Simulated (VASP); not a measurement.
Input of a VASP 6.6.1 run:

File INCAR:

```
SYSTEM = SnAs
PREC = Accurate
ENCUT = 600
EDIFF = 1E-8
ISMEAR = 0
SIGMA = 0.05
LREAL = .False.
LASPH = .False.
NELM = 60
ALGO = Normal
ISIF = 2
LWAVE = .False.
LCHARG = .False.
LNONCOLLINEAR = .True.
MAGMOM = 0 0 0 0 0 0
LORBIT = 11
LSORBIT = .True.
GGA_COMPAT = .False.
METAGGA = LAK
LMIXTAU = .True.
LEFG = .True.
```

Contents of KPOINTS:

```
regular mesh
0
Gamma
  6 6 6
  0 0 0
```

POSCAR

```
SnAs
1.0
    0.0000000000      2.8405000000      2.8405000000
    2.8405000000      0.0000000000      2.8405000000
    2.8405000000      2.8405000000      0.0000000000
Sn As
1 1
Direct
    0.0000000000      0.0000000000      0.0000000000
    0.5000000000      0.5000000000      0.5000000000
```

Potentials or basis: VASP PAW PBE potentials, release 64 (Sn_d_GW, As_GW).

Launch:

```sh
$ cat potpaw_PBE.64/Sn_d_GW/POTCAR potpaw_PBE.64/As_GW/POTCAR > POTCAR
$ mpirun -np 1 vasp_ncl > vasp.out
```

What does it give for the pressure?

6.1 GPa.

Electric field gradients, principal values (V/Å²):
```
atom    Vxx    Vyy     Vzz
1 Sn  0.001  0.001  -0.003
2 As  0.000  0.000   0.000
```

Caveat: the PAW data sets were made with another functional, which shifts forces and pressure a little.

Time and hardware: the VASP run behind this (2 atoms in its input) needed 5.8 min on one MPI rank of AMD EPYC 9R45 (Zen 5). The host was shared with other jobs, which can slow a run.
